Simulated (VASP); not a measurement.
ZrZn, 2 atoms in the cell. The structure is cubic, space group Pm-3m (No. 221). Conventional cell: a = 3.323 Å, b = 3.323 Å, c = 3.323 Å, α = 90.00°, β = 90.00°, γ = 90.00°. Around Zr (site symmetry m-3m) lie 8 Zn at 2.88 Å. Zn (site symmetry m-3m) has 8 Zr at 2.88 Å as nearest neighbours. The cell comes from a database or a generator and needn't be the stable form of this composition.

- Program: VASP 6.6.1
- Task: single point
- Functional: PBE
- Potentials or basis: VASP PAW PBE potentials, release 64 (Zr_sv, Zn)
- Cutoff: 520 eV
- k mesh: 6 × 6 × 6
- Occupations: gaussian, width 0.1 eV
- Spin: no spin polarisation
- Dipole correction: no
- Further INCAR settings: ALGO = Normal; EDIFF = 1e-06; NBANDS = 19

Potentials or basis: VASP PAW PBE potentials, release 64 (Zr_sv, Zn).

Run with:

```sh
$ cat potpaw_PBE.64/Zr_sv/POTCAR potpaw_PBE.64/Zn/POTCAR > POTCAR
$ mpirun -np 1 vasp_std > vasp.out
```

Hardware: 1 thread of Intel(R) Xeon(R) 6975P-C (Granite Rapids), with other jobs on the host.

**Question.** How long does it take, and how much memory?

**Answer.** It took 6.6 s on 1 thread of Intel(R) Xeon(R) 6975P-C (Granite Rapids), on a shared host, peak memory 0.16 GiB. Counts: scf iterations 12, k points 20.
